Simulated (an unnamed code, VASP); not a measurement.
# Cross-check of CSO between VASP and the unnamed code, part 2 of 2

One calculation is typed for both programs; each brings its own data sets. How far apart do they land? The cell is taken from a series of runs on this material, whose earlier steps may have relaxed, scaled, displaced or heated it; both programs get it as it stands.

VASP 6.6.1 and the unnamed code.

So far: Starting point; the unnamed code: zone-centre phonons, PBEsol.

**3. VASP: zone-centre phonons, PBEsol**

Level of this step: PBEsol; plane waves and PAW (C, S, O) (VASP).

The same cell, functional, mesh and smearing now go to VASP, with its own data sets.

Lines of VASP's logs that name or quote its potential files are left out.

Contents of INCAR:

```
SYSTEM = CSO
PREC = Accurate
ENCUT = 600
EDIFF = 1E-08
NELM = 120
ISMEAR = -1
SIGMA = 0.1
LREAL = .FALSE.
ALGO = Normal
GGA = PS
NBANDS = 14
LORBIT = 11
LWAVE = .FALSE.
LCHARG = .FALSE.
ISIF = 2
IBRION = 8
LASPH = .TRUE.
GGA_COMPAT = .FALSE.
EFERMI = MIDGAP
```

Contents of POSCAR:

```
CSO
1.0
    3.2497366674      1.8762361755      1.9942437112
   -3.2497366674      1.8762361755      1.9942437112
    0.0000000000     -3.7524728437      1.9942432476
C S O
1 1 1
Direct
    0.7988311868      0.7988311868      0.7988311868
    0.5376002291      0.5376002291      0.5376002291
    0.9937685840      0.9937685840      0.9937685840
```

Contents of KPOINTS:

```
Automatic mesh
0
Gamma
9 9 9
0 0 0
```

Potentials, in the order of the species: C, S and O (PBE family, release 64).

Run with:

```
mpirun -np 1 vasp_std
```

Numbers of over 12 decimals in the logs are rounded to 6 here.

What it wrote:

```text
[banner, memory and clock lines left out]
running    1 mpi-ranks, on    1 nodes
 distrk:  each k-point on    1 cores,    1 groups
 distr:  one band on    1 cores,    1 groups

 POSCAR found type information on POSCAR C S O
 POSCAR found :  3 types and       3 ions
|                                                                             |
|               ----> ADVICE to this user running VASP <----                  |
|                                                                             |
|     You enforced a specific xc type in the INCAR file but a different       |
|     [... a line on the potential file left out ...]
|     I HOPE YOU KNOW WHAT YOU ARE DOING!                                     |
|                                                                             |

 LDA part: xc-table for (Slater+PW92), standard interpolation
 POSCAR, INCAR and KPOINTS ok, starting setup
 FFT: planning ... GRIDC
 FFT: planning ... GRID_SOFT
 FFT: planning ... GRID
 WAVECAR not read
 entering main loop
       N       E                     dE             d eps       ncg     rms          rms(c)
DAV:   1     0.763465993917E+02    0.76347E+02   -0.72392E+03  2380   0.106E+03
DAV:   2    -0.154220722283E+02   -0.91769E+02   -0.85584E+02  3326   0.210E+02
DAV:   3    -0.216997231040E+02   -0.62777E+01   -0.62319E+01  2956   0.548E+01
DAV:   4    -0.217691645890E+02   -0.69441E-01   -0.69410E-01  2854   0.677E+00
DAV:   5    -0.217704601096E+02   -0.12955E-02   -0.12955E-02  3010   0.883E-01    0.160E+01
DAV:   6    -0.207617807672E+02    0.10087E+01   -0.23769E+00  2524   0.165E+01    0.817E+00
DAV:   7    -0.206180265779E+02    0.14375E+00   -0.31816E-01  2836   0.687E+00    0.530E+00
DAV:   8    -0.205984351370E+02    0.19591E-01   -0.19119E-01  2824   0.289E+00    0.846E-01
DAV:   9    -0.205936746087E+02    0.47605E-02   -0.11352E-02  2986   0.110E+00    0.449E-01
DAV:  10    -0.205937310839E+02   -0.56475E-04   -0.46571E-03  2890   0.461E-01    0.148E-01
DAV:  11    -0.205936864092E+02    0.44675E-04   -0.19774E-04  2746   0.129E-01    0.302E-02
DAV:  12    -0.205937323455E+02   -0.45936E-04   -0.33776E-05  2734   0.483E-02    0.102E-02
DAV:  13    -0.205937409681E+02   -0.86226E-05   -0.72168E-06  2980   0.194E-02    0.434E-03
DAV:  14    -0.205937413181E+02   -0.35003E-06   -0.29538E-07  2884   0.496E-03    0.281E-03
DAV:  15    -0.205937413740E+02   -0.55927E-07   -0.14033E-07  3016   0.325E-03    0.125E-03
DAV:  16    -0.205937413749E+02   -0.82719E-09   -0.10583E-08  2108   0.905E-04
   1 F= -.20593741E+02 E0= -.20593741E+02  d E =-.810696E-10
 Linear response reoptimize wavefunctions to high precision
DAV:   1    -0.205937413655E+02    0.93886E-08   -0.58779E-09  2764   0.600E-04
DAV:   2    -0.205937413655E+02   -0.29559E-11   -0.19854E-10  2234   0.115E-04
 Linear response DOF=           6
 Linear response progress:
  Degree of freedom:   1/  6
       N       E                     dE             d eps       ncg     rms          rms(c)
RMM:   1    -0.115067795311E+00   -0.11507E+00    0.45446E-02 21288   0.216E+00
RMM:   2    -0.111661951769E+00    0.34058E-02   -0.46666E-03 16135   0.473E-01    0.206E-01
RMM:   3    -0.111309869826E+00    0.35208E-03   -0.16354E-04 17096   0.859E-02    0.120E-01
RMM:   4    -0.110999728431E+00    0.31014E-03   -0.69851E-05 17127   0.567E-02    0.131E-02
RMM:   5    -0.110859050996E+00    0.14068E-03   -0.48454E-06 17117   0.139E-02    0.231E-03
RMM:   6    -0.110834310154E+00    0.24741E-04   -0.29836E-07 17769   0.400E-03    0.125E-03
RMM:   7    -0.110826147068E+00    0.81631E-05   -0.19503E-07 16783   0.300E-03    0.391E-04
RMM:   8    -0.110827834157E+00   -0.16871E-05   -0.21359E-08 17577   0.949E-04    0.147E-04
RMM:   9    -0.110829521536E+00   -0.16874E-05   -0.28090E-09 17847   0.347E-04    0.372E-05
RMM:  10    -0.110829615058E+00   -0.93522E-07   -0.46728E-10 18631   0.116E-04    0.179E-05
RMM:  11    -0.110829641954E+00   -0.26896E-07   -0.58665E-09 19062   0.316E-05    0.570E-06
RMM:  12    -0.110829651591E+00   -0.96371E-08    0.49973E-09 18883   0.116E-05    0.238E-06
 first order change of Fermi-energy   0.11706E-04
 force on displaced ion       1 direction 1 :  -8.187  -0.000  -0.000
 Linear response progress:
  Degree of freedom:   2/  6
       N       E                     dE             d eps       ncg     rms          rms(c)
RMM:   1    -0.139688852937E+00   -0.13969E+00    0.25614E-01  5151   0.309E+00
RMM:   2    -0.143054141006E+00   -0.33653E-02   -0.70137E-03  3818   0.645E-01    0.688E-01
RMM:   3    -0.140384894333E+00    0.26692E-02   -0.30812E-03  3920   0.348E-01    0.353E-01
RMM:   4    -0.140723744557E+00   -0.33885E-03   -0.14109E-03  3977   0.271E-01    0.158E-01
RMM:   5    -0.141392804409E+00   -0.66906E-03   -0.17179E-04  4017   0.100E-01    0.489E-02
RMM:   6    -0.141386876311E+00    0.59281E-05   -0.19098E-05  4030   0.283E-02    0.200E-02
RMM:   7    -0.141350483967E+00    0.36392E-04   -0.90116E-06  3904   0.161E-02    0.417E-03
RMM:   8    -0.141366729516E+00   -0.16246E-04   -0.84486E-07  3836   0.564E-03    0.810E-04
RMM:   9    -0.141362778991E+00    0.39505E-05   -0.15750E-07  4334   0.110E-03    0.344E-04
RMM:  10    -0.141365617379E+00   -0.28384E-05   -0.12913E-07  3803   0.833E-04    0.149E-04
RMM:  11    -0.141366056159E+00   -0.43878E-06   -0.94011E-09  4360   0.139E-04    0.508E-05
[...]
RMM:  13    -0.141366331782E+00    0.40198E-07    0.15633E-08  4568   0.133E-05    0.349E-06
RMM:  14    -0.141366337335E+00   -0.55534E-08    0.59167E-09  4116   0.923E-06    0.105E-06
 first order change of Fermi-energy   0.36495E+01
 force on displaced ion       1 direction 3 :   0.000   0.000-132.235
 Linear response progress:
  Degree of freedom:   3/  6
       N       E                     dE             d eps       ncg     rms          rms(c)
RMM:   1    -0.111655395708E+00   -0.11166E+00   -0.41384E-02 23347   0.170E+00
RMM:   2    -0.108327304986E+00    0.33281E-02   -0.32289E-03 16147   0.336E-01    0.126E-01
RMM:   3    -0.108205763897E+00    0.12154E-03   -0.13399E-04 17142   0.723E-02    0.839E-02
RMM:   4    -0.108180810830E+00    0.24953E-04   -0.97676E-05 17219   0.580E-02    0.150E-02
RMM:   5    -0.108176582555E+00    0.42283E-05   -0.21867E-06 17905   0.107E-02    0.654E-03
RMM:   6    -0.108180460321E+00   -0.38778E-05   -0.18303E-07 17701   0.320E-03    0.883E-04
RMM:   7    -0.108182104115E+00   -0.16438E-05   -0.50429E-08 17230   0.149E-03    0.268E-04
RMM:   8    -0.108181553937E+00    0.55018E-06   -0.13806E-08 17460   0.779E-04    0.338E-04
RMM:   9    -0.108180623564E+00    0.93037E-06   -0.16791E-09 18279   0.225E-04    0.480E-05
RMM:  10    -0.108180918888E+00   -0.29532E-06   -0.39277E-09 18826   0.702E-05    0.157E-05
RMM:  11    -0.108180888454E+00    0.30434E-07   -0.74254E-09 19048   0.155E-05    0.419E-06
RMM:  12    -0.108180877796E+00    0.10658E-07    0.50324E-09 17725   0.903E-06    0.193E-06
RMM:  13    -0.108180885559E+00   -0.77634E-08   -0.36359E-10 16417   0.333E-06    0.180E-06
 first order change of Fermi-energy   0.16438E-04
 force on displaced ion       2 direction 1 :  -2.038  -0.000   0.000
 Linear response progress:
  Degree of freedom:   4/  6
       N       E                     dE             d eps       ncg     rms          rms(c)
RMM:   1    -0.120628067325E+00   -0.12063E+00   -0.12519E-03  5865   0.213E+00
RMM:   2    -0.117127610225E+00    0.35005E-02   -0.52824E-03  3788   0.530E-01    0.699E-01
RMM:   3    -0.115649142687E+00    0.14785E-02   -0.38245E-03  3777   0.339E-01    0.267E-01
RMM:   4    -0.115661703387E+00   -0.12561E-04   -0.34646E-04  3910   0.116E-01    0.171E-01
RMM:   5    -0.115771209612E+00   -0.10951E-03   -0.12640E-04  4072   0.714E-02    0.505E-02
RMM:   6    -0.115799400953E+00   -0.28191E-04   -0.13492E-05  4128   0.267E-02    0.130E-02
RMM:   7    -0.115743335673E+00    0.56065E-04   -0.39005E-06  3987   0.110E-02    0.277E-03
RMM:   8    -0.115748716274E+00   -0.53806E-05   -0.73081E-08  4125   0.239E-03    0.129E-03
RMM:   9    -0.115753551884E+00   -0.48356E-05   -0.42380E-08  3939   0.146E-03    0.311E-04
RMM:  10    -0.115752695279E+00    0.85660E-06   -0.37254E-09  4224   0.363E-04    0.876E-05
RMM:  11    -0.115752764271E+00   -0.68991E-07    0.37265E-11  4425   0.905E-05    0.170E-05
RMM:  12    -0.115752858498E+00   -0.94227E-07   -0.25170E-09  4286   0.288E-05    0.741E-06
RMM:  13    -0.115752825621E+00    0.32876E-07   -0.35553E-09  4527   0.622E-06    0.215E-06
RMM:  14    -0.115752826544E+00   -0.92236E-09   -0.61409E-09  3872   0.276E-06    0.374E-07
 first order change of Fermi-energy  -0.86872E-01
 force on displaced ion       2 direction 3 :   0.000   0.000 -45.371
 Linear response progress:
  Degree of freedom:   5/  6
       N       E                     dE             d eps       ncg     rms          rms(c)
RMM:   1    -0.367917586172E+00   -0.36792E+00    0.26530E-01 20675   0.419E+00
RMM:   2    -0.362516609875E+00    0.54010E-02   -0.42976E-03 15898   0.539E-01    0.183E-01
RMM:   3    -0.363502497547E+00   -0.98589E-03   -0.43828E-04 15321   0.142E-01    0.944E-02
RMM:   4    -0.364730108532E+00   -0.12276E-02   -0.30019E-04 15033   0.118E-01    0.165E-02
RMM:   5    -0.364681591416E+00    0.48517E-04   -0.10027E-05 16993   0.233E-02    0.229E-03
RMM:   6    -0.364685379445E+00   -0.37880E-05   -0.21675E-07 18446   0.367E-03    0.117E-03
RMM:   7    -0.364679952071E+00    0.54274E-05   -0.35152E-08 16832   0.132E-03    0.193E-04
RMM:   8    -0.364684293282E+00   -0.43412E-05   -0.50442E-09 16804   0.407E-04    0.904E-05
RMM:   9    -0.364683050874E+00    0.12424E-05   -0.41377E-09 16361   0.209E-04    0.302E-05
RMM:  10    -0.364683238536E+00   -0.18766E-06   -0.83600E-09 18998   0.660E-05    0.853E-06
RMM:  11    -0.364683346590E+00   -0.10805E-06   -0.98961E-09 18027   0.167E-05    0.407E-06
RMM:  12    -0.364683308612E+00    0.37978E-07   -0.34019E-09 18946   0.562E-06    0.174E-06
RMM:  13    -0.364683274511E+00    0.34101E-07   -0.14856E-09 16115   0.368E-06    0.402E-07
RMM:  14    -0.364683274994E+00   -0.48276E-09   -0.42493E-10 12735   0.114E-06    0.180E-07
 first order change of Fermi-energy   0.29041E-06
 force on displaced ion       3 direction 1 :  -2.231  -0.000  -0.000
 Linear response progress:
  Degree of freedom:   6/  6
       N       E                     dE             d eps       ncg     rms          rms(c)
RMM:   1    -0.370209733583E+00   -0.37021E+00    0.68801E-01  4713   0.456E+00
RMM:   2    -0.363513206478E+00    0.66965E-02   -0.12818E-02  3897   0.831E-01    0.417E-01
RMM:   3    -0.362948089117E+00    0.56512E-03   -0.39842E-03  3892   0.437E-01    0.219E-01
RMM:   4    -0.364187741392E+00   -0.12397E-02   -0.10500E-03  4015   0.215E-01    0.981E-02
RMM:   5    -0.364618888631E+00   -0.43115E-03   -0.18282E-04  4012   0.960E-02    0.381E-02
RMM:   6    -0.364701215630E+00   -0.82327E-04   -0.91329E-06  3809   0.207E-02    0.732E-03
RMM:   7    -0.364723218045E+00   -0.22002E-04   -0.59425E-07  4027   0.527E-03    0.370E-03
RMM:   8    -0.364722705438E+00    0.51261E-06   -0.25467E-07  3878   0.278E-03    0.385E-04
RMM:   9    -0.364724901922E+00   -0.21965E-05    0.24472E-08  4257   0.550E-04    0.183E-04
RMM:  10    -0.364726878052E+00   -0.19761E-05   -0.10152E-08  3861   0.386E-04    0.690E-05
RMM:  11    -0.364727138460E+00   -0.26041E-06    0.40153E-09  4271   0.111E-04    0.392E-05
RMM:  12    -0.364727121718E+00    0.16743E-07    0.48530E-10  4305   0.391E-05    0.800E-06
RMM:  13    -0.364727153211E+00   -0.31493E-07    0.56713E-09  4408   0.869E-06    0.249E-06
RMM:  14    -0.364727140880E+00    0.12331E-07    0.15700E-08  3911   0.534E-06    0.625E-07
RMM:  15    -0.364727140312E+00    0.56786E-09    0.64371E-09  2914   0.103E-06    0.257E-07
 first order change of Fermi-energy  -0.35621E+01
 force on displaced ion       3 direction 3 :   0.000   0.000 -99.576
 Linear response finished
```

Hardware: 1 MPI rank of Intel Xeon Platinum 8488C (Sapphire Rapids), shared host.

OUTCAR, selected parts (step 3):

```text
ion  position               nearest neighbor table
   1  0.799  0.799  0.799-   3 1.17   2 1.56
   2  0.538  0.538  0.538-   1 1.56
   3  0.994  0.994  0.994-   1 1.17

  LATTYP: Found a trigonal (rhomboedric) cell.
 ALAT       =     4.2494774471
 COS(alpha) =    -0.1696482614

 Subroutine GETGRP returns: Found  6 space group operations
 (whereof  6 operations were pure point group operations)

The static configuration has the point symmetry C_3v.

 Found     85 irreducible k-points:

   k-points           NKPTS =     85   k-points in BZ     NKDIM =     85   number of bands    NBANDS=     14

   dimension x,y,z NGX =    36 NGY =   36 NGZ =   36
   dimension x,y,z NGXF=    72 NGYF=   72 NGZF=   72

   ENCUT  =  600.0 eV  44.10 Ry    6.64 a.u.   8.49  8.49  8.49*2*pi/ulx,y,z

   NELECT =      16.0000    total number of electrons

 k-points in reciprocal lattice and weights: Automatic mesh
   0.00000000  0.00000000  0.00000000       0.001
   0.11111111  0.00000000 -0.00000000       0.008
   0.22222222  0.00000000  0.00000000       0.008
   0.33333333 -0.00000000 -0.00000000       0.008
   0.44444444  0.00000000  0.00000000       0.008
   0.11111111  0.11111111 -0.00000000       0.008
   0.22222222  0.11111111 -0.00000000       0.016
   0.33333333  0.11111111  0.00000000       0.016
   0.44444444  0.11111111  0.00000000       0.016
[...]
0.44444444  0.44444444  0.44444444       0.003
  -0.44444444  0.44444444  0.44444444       0.008

 average (electrostatic) potential at core
       1 -57.9291       2 -92.2593       3 -77.7462

  Total       -0.0601462     -0.0601462      0.3558079     -0.0000000     -0.0000000      0.0000000
  in kB       -1.3208504     -1.3208504      7.8137769     -0.0000000     -0.0000008      0.0000000
  external PRESSURE =       1.7240254 kB  Pullay stress =       0.0000000 kB

  energy-cutoff  :      600.00
  volume of cell :       72.96
      direct lattice vectors                 reciprocal lattice vectors
     3.249736667  1.876236176  1.994243711     0.153858620  0.088830302  0.167147762
    -3.249736667  1.876236176  1.994243711    -0.153858620  0.088830302  0.167147762
     0.000000000 -3.752472844  1.994243248     0.000000000 -0.177660645  0.167147740

 POSITION                                       TOTAL-FORCE (eV/Angst)
 -----------------------------------------------------------------------------------
      0.00000     -0.00000      4.77919         0.000000      0.000000     -0.991589
      0.00000     -0.00000      3.21632         0.000000     -0.000000      0.259460
      0.00000     -0.00000      5.94545         0.000000     -0.000000      0.732129
 -----------------------------------------------------------------------------------
    total drift:                                0.000000     -0.000000      0.000043

 Eigenvectors and eigenvalues of the dynamical matrix
 ----------------------------------------------------

   1 f  =   62.343464 THz   391.715537 2PiTHz 2079.554114 cm-1   257.831734 meV
             X         Y         Z           dx          dy          dz
      0.000000 -0.000000  4.779192    -0.000000   -0.000000    0.818414
      0.000000 -0.000000  3.216317     0.000000    0.000000   -0.101378
      0.000000 -0.000000  5.945450     0.000000    0.000000   -0.565615

   2 f  =   25.900606 THz   162.738309 2PiTHz  863.951231 cm-1   107.116253 meV
             X         Y         Z           dx          dy          dz
      0.000000 -0.000000  4.779192     0.000000    0.000000   -0.360930
      0.000000 -0.000000  3.216317    -0.000000   -0.000000    0.675228
      0.000000 -0.000000  5.945450    -0.000000    0.000000   -0.643270

   3 f  =   14.638652 THz    91.977362 2PiTHz  488.292866 cm-1    60.540572 meV
             X         Y         Z           dx          dy          dz
      0.000000 -0.000000  4.779192     0.000000   -0.881598   -0.000000
      0.000000 -0.000000  3.216317    -0.000000    0.262588    0.000000
      0.000000 -0.000000  5.945450    -0.000000    0.392215    0.000000

   4 f  =   14.638652 THz    91.977362 2PiTHz  488.292866 cm-1    60.540572 meV
             X         Y         Z           dx          dy          dz
      0.000000 -0.000000  4.779192    -0.881598   -0.000000   -0.000000
      0.000000 -0.000000  3.216317     0.262588    0.000000   -0.000000
      0.000000 -0.000000  5.945450     0.392215    0.000000   -0.000000

   5 f  =    1.379666 THz     8.668698 2PiTHz   46.020709 cm-1     5.705838 meV
             X         Y         Z           dx          dy          dz
      0.000000 -0.000000  4.779192     0.000011    0.151862    0.000000
      0.000000 -0.000000  3.216317    -0.000046   -0.628978   -0.000000
      0.000000 -0.000000  5.945450     0.000056    0.762447    0.000000

   6 f  =    1.379666 THz     8.668698 2PiTHz   46.020709 cm-1     5.705838 meV
             X         Y         Z           dx          dy          dz
      0.000000 -0.000000  4.779192    -0.151862    0.000011    0.000000
      0.000000 -0.000000  3.216317     0.628978   -0.000046   -0.000000
      0.000000 -0.000000  5.945450    -0.762447    0.000056    0.000000

   7 f/i=    0.001767 THz     0.011102 2PiTHz    0.058937 cm-1     0.007307 meV
             X         Y         Z           dx          dy          dz
      0.000000 -0.000000  4.779192    -0.000000   -0.000000    0.447133
      0.000000 -0.000000  3.216317    -0.000000   -0.000000    0.730609
      0.000000 -0.000000  5.945450    -0.000000   -0.000000    0.516026

   8 f/i=    0.002711 THz     0.017037 2PiTHz    0.090445 cm-1     0.011214 meV
             X         Y         Z           dx          dy          dz
      0.000000 -0.000000  4.779192    -0.446874    0.005186   -0.000000
      0.000000 -0.000000  3.216317    -0.731685    0.008491   -0.000000
      0.000000 -0.000000  5.945450    -0.514594    0.005972   -0.000000

   9 f/i=    0.002711 THz     0.017037 2PiTHz    0.090445 cm-1     0.011214 meV
             X         Y         Z           dx          dy          dz
      0.000000 -0.000000  4.779192    -0.005186   -0.446874   -0.000000
      0.000000 -0.000000  3.216317    -0.008491   -0.731685   -0.000000
      0.000000 -0.000000  5.945450    -0.005972   -0.514594   -0.000000

 ELASTIC MODULI CONTR FROM IONIC RELAXATION (kBar)
 Direction    XX          YY          ZZ          XY          YZ          ZX
 --------------------------------------------------------------------------------
 XX          -2.4495      2.4396      3.9545     -0.0000     -3.4228     -0.0000
 YY           2.4396     -2.4495      3.9545      0.0000      3.4228      0.0000
 ZZ           3.9545      3.9545  -5847.1434     -0.0000      0.0005     -0.0000
 XY          -0.0000      0.0000     -0.0000     -2.4446     -0.0000     -2.4997
 YZ          -3.4228      3.4228      0.0005     -0.0000     -7.9580     -0.0000
 ZX          -0.0000      0.0000     -0.0000     -2.4997     -0.0000     -5.4689
 --------------------------------------------------------------------------------
```

**4. Side by side**

Known differences besides the potentials themselves: the cutoff is 420 eV in the unnamed code and 600 eV in VASP; the unnamed code makes its cores anew for this functional, VASP keeps those of its PBE data sets. Total energies have different zeros and are not compared.

Compared:

```
                  quantity  unnamed   VASP  difference
optical mode 1 to 2 (cm⁻¹)    64.3    46.0       +18.3
optical mode 3 to 4 (cm⁻¹)   504.5   488.3     +3.32 %
     optical mode 5 (cm⁻¹)   873.3   864.0     +1.09 %
     optical mode 6 (cm⁻¹)  2026.8  2079.6     -2.54 %
```

Modes are paired by rising frequency, not by their patterns, so a pair may set unlike modes beside each other; they are those without the splitting of longitudinal modes.

**5. Summary of results**

| Item | Value |
| --- | --- |
| r.m.s. difference of the optical zone-centre modes, each program's sorted by frequency (zone-centre phonons, PBEsol) | 26 cm⁻¹ |
| difference in optical mode 3 to 4 (zone-centre phonons, PBEsol) | +3.3 % |

What this shows: The r.m.s. difference of the optical zone-centre modes, each program's sorted by frequency is 26 cm⁻¹ (zone-centre phonons, PBEsol). Among the rows given in per cent, the largest difference of the zone-centre phonons, PBEsol pair is in optical mode 3 to 4, +3.3 %. What causes the difference of the zone-centre phonons, PBEsol pair stays open here. Such differences can come from data sets, numerical settings and the points named under the comparisons, not from the functional's error against experiment.

[Lines on the potential files, build, host, timing and source positions are cut from VASP's logs without a mark.]

[Logs are printed without paths, hosts, clocks, repeated set-up lines and the standing remarks that a program may print on its own settings, such as how far it seeks lower states.]

[Hosts, paths, dates, database ids (printed as entryN), source tags and the programs' standing remarks are cut or masked in the printed files.]

[VASP runs that did not converge can be left out without a line of their own.]
